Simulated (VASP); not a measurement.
# NaSr4B3N6 (Im-3m) in VASP: single point with PBE

Aim: the single point of NaSr4B3N6 with PBE.

Everything below comes from runs of VASP 6.6.1. Logs are shortened: lines on timing, memory, paths and dates and some standing lists are left out, and cuts for length are marked.

### 1 Starting point

The structure is cubic, space group Im-3m (No. 229). Conventional cell: a = 7.642 Å, b = 7.642 Å, c = 7.642 Å, α = 90.00°, β = 90.00°, γ = 90.00°. B (site symmetry 4/mmm) is surrounded by 2 N at 1.34 Å. N (site symmetry 4mm) has 1 B at 1.34 Å as nearest neighbours. Around Na (site symmetry m-3m) lie 6 N at 2.48 Å. Sr (site symmetry -3m) has 6 N at 2.76 Å as nearest neighbours.

### 2 Single point, PBE

INCAR reads:

```
SYSTEM = NaSr4B3N6
  ALGO = Fast
  EDIFF = 1E-6
  ENCUT = 520
  GGA = PE
  ISIF = 2
  ISMEAR = -1
  LASPH = .True.
  LCHARG = .False.
  LREAL = .False.
  LWAVE = .False.
  NBANDS = 56
  NELM = 100
  PREC = Accurate
  SIGMA = 0.1
```

KPOINTS reads:

```
k-points
0
Gamma
  5 5 5
  0 0 0
```

POSCAR reads:

```
NaSr4B3N6
1.0
   -3.8209690000      3.8209690000      3.8209690000
    3.8209690000     -3.8209690000      3.8209690000
    3.8209690000      3.8209690000     -3.8209690000
B N Na Sr
3 6 1 4
Direct
    0.0000000000      0.5000000000      0.5000000000
    0.5000000000      0.0000000000      0.5000000000
    0.5000000000      0.5000000000      0.0000000000
    0.0000000000      0.3250000000      0.3250000000
    0.3250000000      0.0000000000      0.3250000000
    0.0000000000      0.6750000000      0.6750000000
    0.6750000000      0.0000000000      0.6750000000
    0.3250000000      0.3250000000      0.0000000000
    0.6750000000      0.6750000000      0.0000000000
    0.0000000000      0.0000000000      0.0000000000
    0.5000000000      0.5000000000      0.5000000000
    0.5000000000      0.0000000000      0.0000000000
    0.0000000000      0.0000000000      0.5000000000
    0.0000000000      0.5000000000      0.0000000000
```

Potentials or basis: VASP PAW PBE potentials, release 64 (B, N, Na_pv, Sr_sv).

Run with:

```sh
$ cat potpaw_PBE.64/B/POTCAR potpaw_PBE.64/N/POTCAR potpaw_PBE.64/Na_pv/POTCAR potpaw_PBE.64/Sr_sv/POTCAR > POTCAR
$ mpirun -np 1 vasp_std > vasp.out
```

OUTCAR:

```text
SYSTEM = NaSr4B3N6
   EDIFF = 1E-6
   ENCUT = 520
   GGA = PE
   ISIF = 2
   ISMEAR = -1
   LASPH = .True.
   LREAL = .False.
   NELM = 100
   PREC = Accurate

 ion  position               nearest neighbor table
   1  0.000  0.500  0.500-   4 1.34   6 1.34  11 3.31  12 3.31  13 3.31  14 3.31  14 3.31  13 3.31
                            11 3.31  12 3.31
   2  0.500  0.000  0.500-   5 1.34   7 1.34  11 3.31  12 3.31  13 3.31  14 3.31  12 3.31  11 3.31
                            13 3.31  14 3.31
   3  0.500  0.500  0.000-   8 1.34   9 1.34  11 3.31  12 3.31  13 3.31  14 3.31  11 3.31  12 3.31
                            14 3.31  13 3.31
   4  0.000  0.325  0.325-   1 1.34  12 2.76  13 2.76  14 2.76  11 2.76
   5  0.325  0.000  0.325-   2 1.34  14 2.76  12 2.76  13 2.76  11 2.76
   6  0.000  0.675  0.675-   1 1.34  12 2.76  13 2.76  14 2.76  11 2.76
   7  0.675  0.000  0.675-   2 1.34  14 2.76  13 2.76  12 2.76  11 2.76
   8  0.325  0.325  0.000-   3 1.34  11 2.76  12 2.76  14 2.76  13 2.76
   9  0.675  0.675  0.000-   3 1.34  12 2.76  13 2.76  14 2.76  11 2.76
  10  0.000  0.000  0.000-  11 3.31  12 3.31  13 3.31  14 3.31  13 3.31  14 3.31  12 3.31  11 3.31

  11  0.500  0.500  0.500-   6 2.76   7 2.76   9 2.76   8 2.76   5 2.76   4 2.76  10 3.31   3 3.31
                             1 3.31   2 3.31   2 3.31   1 3.31   3 3.31  10 3.31  12 3.82  13 3.82
  12  0.500  0.000  0.000-   4 2.76   6 2.76   7 2.76   8 2.76   9 2.76   5 2.76   1 3.31   2 3.31
                            10 3.31   2 3.31   3 3.31   3 3.31  10 3.31   1 3.31  11 3.82  14 3.82
  13  0.000  0.000  0.500-   4 2.76   5 2.76   6 2.76   7 2.76   8 2.76   9 2.76   1 3.31   2 3.31
                            10 3.31   3 3.31  10 3.31   1 3.31   2 3.31   3 3.31  14 3.82  14 3.82
  14  0.000  0.500  0.000-   5 2.76   7 2.76   6 2.76   8 2.76   9 2.76   4 2.76   1 3.31   2 3.31
                            10 3.31   1 3.31   3 3.31  10 3.31   3 3.31   2 3.31  13 3.82  13 3.82

  LATTYP: Found a body centered cubic cell.
 ALAT       =     7.6419380000

  Lattice vectors:

 A1 = (  -3.8209690000,   3.8209690000,   3.8209690000)
 A2 = (   3.8209690000,  -3.8209690000,   3.8209690000)
 A3 = (   3.8209690000,   3.8209690000,  -3.8209690000)

Analysis of symmetry for initial positions (statically):
=====================================================================
 Subroutine PRICEL returns:
 Original cell was already a primitive cell.

 Routine SETGRP: Setting up the symmetry group for a
 body centered cubic supercell.

 Subroutine GETGRP returns: Found 48 space group operations
 (whereof 48 operations were pure point group operations)
 out of a pool of 48 trial point group operations.

The static configuration has the point symmetry O_h .

Analysis of symmetry for dynamics (positions and initial velocities):
=====================================================================
 Subroutine PRICEL returns:
 Original cell was already a primitive cell.

 Routine SETGRP: Setting up the symmetry group for a
 body centered cubic supercell.

 Subroutine GETGRP returns: Found 48 space group operations
 (whereof 48 operations were pure point group operations)
 out of a pool of 48 trial point group operations.

The dynamic configuration has the point symmetry O_h .

 Subroutine INISYM returns: Found 48 space group operations
 (whereof 48 operations are pure point group operations),
 and found     1 'primitive' translations

----------------------------------------------------------------------------------------

                                     Primitive cell

  volume of cell :     223.1416

  direct lattice vectors                    reciprocal lattice vectors
    -3.820969000  3.820969000  3.820969000     0.000000000  0.130856859  0.130856859
     3.820969000 -3.820969000  3.820969000     0.130856859  0.000000000  0.130856859
     3.820969000  3.820969000 -3.820969000     0.130856859  0.130856859  0.000000000

  length of vectors
     6.618112442  6.618112442  6.618112442     0.185059544  0.185059544  0.185059544

  position of ions in fractional coordinates (direct lattice)
     0.000000000  0.500000000  0.500000000
     0.500000000  0.000000000  0.500000000
     0.500000000  0.500000000  0.000000000
     0.000000000  0.325000000  0.325000000
     0.325000000  0.000000000  0.325000000
     0.000000000  0.675000000  0.675000000
[... 43 lines left out ...]

  Shift w.r.t. Gamma in fractional coordinates (k-lattice)
     0.000000000  0.000000000  0.000000000

 Subroutine IBZKPT returns following result:
 ===========================================

 Found     10 irreducible k-points:

 Following reciprocal coordinates:
            Coordinates               Weight
  0.000000  0.000000  0.000000      1.000000
  0.200000  0.000000  0.000000     12.000000
  0.400000  0.000000  0.000000     12.000000
  0.200000  0.200000  0.000000     24.000000
  0.400000  0.200000  0.000000     24.000000
  0.200000  0.200000  0.200000      8.000000
 -0.200000  0.200000  0.200000      6.000000
 -0.400000  0.400000  0.200000     24.000000
 -0.400000 -0.400000  0.200000      8.000000
 -0.400000  0.400000  0.400000      6.000000
   k-points           NKPTS =     10   k-points in BZ     NKDIM =     10   number of bands    NBANDS=     56
   number of dos      NEDOS =    301   number of ions     NIONS =     14
   total plane-waves  NPLWV = 125000
   dimension x,y,z NGX =    50 NGY =   50 NGZ =   50
   dimension x,y,z NGXF=   100 NGYF=  100 NGZF=  100
   ions per type =               3   6   1   4
   NGX,Y,Z   is equivalent  to a cutoff of  12.56, 12.56, 12.56 a.u.
   NGXF,Y,Z  is equivalent  to a cutoff of  25.12, 25.12, 25.12 a.u.
 SYSTEM =  NaSr4B3N6
   PREC   = accura    normal or accurate (medium, high low for compatibility)
   ISTART =      0    job   : 0-new  1-cont  2-samecut
   ICHARG =      2    charge: 1-file 2-atom 10-const
   ISPIN  =      1    spin polarized calculation?
   LNONCOLLINEAR =      F non collinear calculations
   LSORBIT =      F    spin-orbit coupling
   LASPH  =      T    aspherical Exc in radial PAW
   ENCUT  =  520.0 eV  38.22 Ry    6.18 a.u.  12.31 12.31 12.31*2*pi/ulx,y,z
   NELM   =    100;   NELMIN=  2; NELMDL= -5     # of ELM steps
   EDIFF  = 0.1E-05   stopping-criterion for ELM
   LREAL  =      F    real-space projection
   EDIFFG = 0.1E-04   stopping-criterion for IOM
   NSW    =      0    number of steps for IOM
   IBRION =     -1    ionic relax: 0-MD 1-quasi-New 2-CG
   NFREE  =      0    steps in history (QN), initial steepest desc. (CG)
   ISIF   =      2    stress and relaxation
   ISYM   =      2    0-nonsym 1-usesym 2-fastsym
   POTIM  = 0.5000    time-step for ionic-motion
   TEBEG  =    0.0;   TEEND  =   0.0 temperature during run
   PSTRESS=    0.0 pullay stress
   NELECT =      86.0000    total number of electrons
   NUPDOWN=      -1.0000    fix difference up-down
   EMIN   =  10.00;   EMAX   =-10.00  energy-range for DOS
   EFERMI =   0.00;   METHOD = LEGACY
   ISMEAR =    -1;   SIGMA  =   0.10  broadening in eV -4-tet -1-fermi 0-gaus
   EFERMI_NEDOS =   21; number of points for ismear=-14 and -15
   IALGO  =     68    algorithm
   IMIX   =      4    mixing-type and parameters
     AMIX     =   0.40;   BMIX     =  1.00
     AMIX_MAG =   1.60;   BMIX_MAG =  1.00
  volume/ion in A,a.u.               =      15.94       107.56
  Fermi-wavevector in a.u.,A,eV,Ry     =   1.191372  2.251367 19.311671  1.419368
  Thomas-Fermi vector in A             =   2.327435
   LORBIT       =      0    0 simple, 1 ext, 2 COOP (PROOUT), +10 PAW based schemes
   GGA     = PE    functional components
   LHFCALC =     F    Hartree Fock is set to
   AEXX    =    0.0000 exact exchange contribution
   IVDW    =     0    specifies the selected vdW correction
   LEPSILON=     F    determine dielectric tensor
   LRPA    =     F    only Hartree local field effects (RPA)
 non-spin polarized calculation
 RMM-DIIS sequential band-by-band and
  energy-cutoff  :      520.00
  volume of cell :      223.14
 maximum number of plane-waves:      6034
 NGX is ok and might be reduce to    50
   NGX = 25   NGY = 25   NGZ = 25

 number of electron      86.0000009 magnetization

 Free energy of the ion-electron system (eV)
  ---------------------------------------------------
  ext. energy  EPLUGINS =         0.00000000
  ---------------------------------------------------
  free energy    TOTEN  =       -92.88746777 eV

  energy without entropy =      -92.88745934  energy(sigma->0) =      -92.88746355

 E-fermi :   3.1985     XC(G=0):  -9.4575

 val. band max:        2.0450401957   @ k =  -0.4000   0.4000   0.4000
 cond. band min:       4.0508586135   @ k =   0.0000   0.0000   0.0000
 fundamental gap:      2.0058184178
 Fermi energy:         3.1984687745

 k-point     1 :       0.0000    0.0000    0.0000
  band No.  band energies     occupation
      1     -31.8316      2.00000
      2     -31.7862      2.00000
      3     -31.7862      2.00000
      4     -31.7862      2.00000
      5     -19.9196      2.00000
      6     -19.9196      2.00000
[... 569 lines left out ...]
     54       8.4872      0.00000
     55       9.2562      0.00000
 [bands above 55 left out]

------------------------ aborting loop because EDIFF is reached ----------------------------------------

  FORCE on cell =-STRESS in cart. coord.  units (eV):
  Direction    XX          YY          ZZ          XY          YZ          ZX
  --------------------------------------------------------------------------------------
  -------------------------------------------------------------------------------------
  Total       -0.4313537     -0.4313537     -0.4313537     -0.0000000      0.0000000      0.0000000
  in kB       -3.0971596     -3.0971596     -3.0971596     -0.0000000      0.0000000      0.0000000
  external PRESSURE =      -3.0971596 kB  Pullay stress =       0.0000000 kB

 VOLUME and BASIS-vectors are now :
 -----------------------------------------------------------------------------
  energy-cutoff  :      520.00
  volume of cell :      223.14
      direct lattice vectors                 reciprocal lattice vectors
    -3.820969000  3.820969000  3.820969000     0.000000000  0.130856859  0.130856859
     3.820969000 -3.820969000  3.820969000     0.130856859  0.000000000  0.130856859
     3.820969000  3.820969000 -3.820969000     0.130856859  0.130856859  0.000000000

 POSITION                                       TOTAL-FORCE (eV/Angst)
 -----------------------------------------------------------------------------------
      3.82097      0.00000      0.00000         0.000000     -0.000000      0.000000
      0.00000      3.82097      0.00000         0.000000     -0.000000     -0.000000
      0.00000      0.00000      3.82097         0.000000     -0.000000     -0.000000
      2.48363      0.00000      0.00000        -0.761505     -0.000000     -0.000000
      0.00000      2.48363      0.00000         0.000000     -0.761505     -0.000000
      5.15831      0.00000      0.00000         0.761505     -0.000000     -0.000000
      0.00000      5.15831      0.00000         0.000000      0.761505     -0.000000
      0.00000      0.00000      2.48363         0.000000      0.000000     -0.761505
      0.00000      0.00000      5.15831         0.000000     -0.000000      0.761505
      0.00000      0.00000      0.00000         0.000000     -0.000000     -0.000000
      1.91048      1.91048      1.91048         0.000000     -0.000000     -0.000000
     -1.91048      1.91048      1.91048         0.000000     -0.000000     -0.000000
      1.91048      1.91048     -1.91048         0.000000     -0.000000      0.000000
      1.91048     -1.91048      1.91048         0.000000     -0.000000      0.000000
 -----------------------------------------------------------------------------------
    total drift:                                0.000000     -0.000000      0.000000

  FREE ENERGIE OF THE ION-ELECTRON SYSTEM (eV)
  ---------------------------------------------------
  free  energy   TOTEN  =       -92.8874677684 eV

  energy  without entropy=      -92.8874593399  energy(sigma->0) =      -92.88746355
```

It took 8.5 min on 1 thread of AMD EPYC 9R45 (Zen 5), shared host; peak memory 0.39 GiB.

What came out:

| Item | Value |
| --- | --- |
| Free energy | -92.8875 eV |
| Pressure | -0.3 GPa |
| Largest force | 0.762 eV/Å |
| Band gap on the k mesh | 2.01 eV, indirect (least direct gap 2.70 eV) |

Forces in eV/Å, atoms in the order of the input:
```
B    0.000  0.000  0.000
B    0.000  0.000  0.000
B    0.000  0.000  0.000
N   -0.762  0.000  0.000
N    0.000 -0.762  0.000
N    0.762  0.000  0.000
N    0.000  0.762  0.000
N    0.000  0.000 -0.762
N    0.000  0.000  0.762
Na   0.000  0.000  0.000
Sr   0.000  0.000  0.000
Sr   0.000  0.000  0.000
Sr   0.000  0.000  0.000
Sr   0.000  0.000  0.000
```

Levels at points of the mesh, in eV from the valence-band top:
| k point | band 41 | band 42 | band 43 | band 44 | band 45 | band 46 |
| --- | --- | --- | --- | --- | --- | --- |
| (0.00, 0.00, 0.00) | -0.70 | -0.70 | -0.70 | 2.01 | 3.13 | 3.13 |

Caveat: an odd mesh through Γ misses points on the zone boundary, where band edges often lie.
